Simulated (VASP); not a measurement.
## YCrO4: pressure against volume, fitted and tested on a withheld row

System: YCrO4, 2 Y, 2 Cr and 8 O in the cell, space group I4_1/amd. From the study “YCrO4 with PBEsol + U: from relaxation to properties”.

Method: PBEsol, DFT+U (Cr d 3 eV), spin-polarised from a ferromagnetic start; plane waves and PAW (Y_sv, Cr_pv, O) (VASP 6.6.1). Settings shared by all rows: PAW datasets (Y_sv, Cr_pv, O), PAW release PBE 64, 4×4×4 k-mesh, ENCUT 520 eV, ISMEAR 0, SIGMA 0.05 eV, starting moments 0.032 0.032 1.003 1.003 -0.013 -0.013 -0.013 -0.013 -0.013 -0.013 -0.013 -0.013 μB. The run is spin-polarised, with a total moment of 2.00 μB a cell. Semilocal functionals usually underestimate gaps. Spin-orbit coupling is left out; it would split some degenerate bands. Only the typed magnetic starts were tried, so the magnetic ground state may differ and with it the other results. No search among competing phases was made, and a listed structure need not be the one stable at ambient conditions. All values are for a static lattice at zero temperature.

Each row is one run; the cell is scaled evenly and the fractional positions agree within 0.0002.

Computed values, one withheld:

| volume (Å³/atom) | pressure (GPa) |
| --- | --- |
| 12.295 | ? |
| 12.556 | 7.68 |
| 12.818 | 3.67 |
| 13.08 | 0.05 |
| 13.341 | -3.20 |
| 13.603 | -6.11 |
| 13.864 | -8.77 |

Fit the rows given and predict the pressure at volume = 12.295 Å³/atom.

**Law.** The bulk modulus is B = −dP/d ln V, and it changes with volume, so the pressure is fitted as a parabola in u = ln(V/13.08). In symbols, P = c0 + c1 u + c2 u², with pressure in GPa.

**Fit.** Least squares on 6 rows gives c0 = 0.059604, c1 = -171.829 and c2 = 350.72.

| volume (Å³/atom) | u | computed | fit | computed − fit |
| --- | --- | --- | --- | --- |
| 12.556 | -0.040886 | 7.68 | 7.671 | 0.009 |
| 12.818 | -0.020234 | 3.67 | 3.680 | -0.010 |
| 13.08 | 0 | 0.05 | 0.060 | -0.010 |
| 13.341 | 0.019758 | -3.20 | -3.198 | -0.002 |
| 13.603 | 0.039206 | -6.11 | -6.138 | 0.028 |
| 13.864 | 0.058211 | -8.77 | -8.754 | -0.016 |

At V = 13.08, where u = 0, the slope gives B = −dP/d ln V = 172 GPa. The fit crosses zero pressure at u = 3.5e-4, V = 13.08 Å³/atom.

Shape and fractional positions are held, so this modulus can lie above that of a cell free to relax.

**Prediction.** At volume = 12.295 Å³/atom, u = -0.061892, so the law predicts 12.038 GPa. The computed value is 12.13 GPa, 0.092 above the prediction (0.8 % of it). The row lies beyond the fitted rows, so this is an extrapolation. The miss is 6.3 times the rms residual of the fit, 0.015.

Wall times in the study that this comes from, which may hold more runs than are used here (VASP, SCF, PBEsol+U, spin-polarised, YCrO4, 12 atoms, k-mesh 4×4×4, cutoff 520 eV): 7 runs, 84 to 94 s each, on 8 MPI ranks of Intel Xeon 6975P-C (Granite Rapids), shared host.

[Hosts, paths, dates, database ids (printed as entryN), source tags and the programs' standing remarks are cut or masked in the printed files.]

[A measured line is paired with the nearest computed mode of its activity, which favours agreement.]

[In band tables of VASP the shares of atoms and orbitals are scaled to a sum of 1 inside the atoms' spheres.]
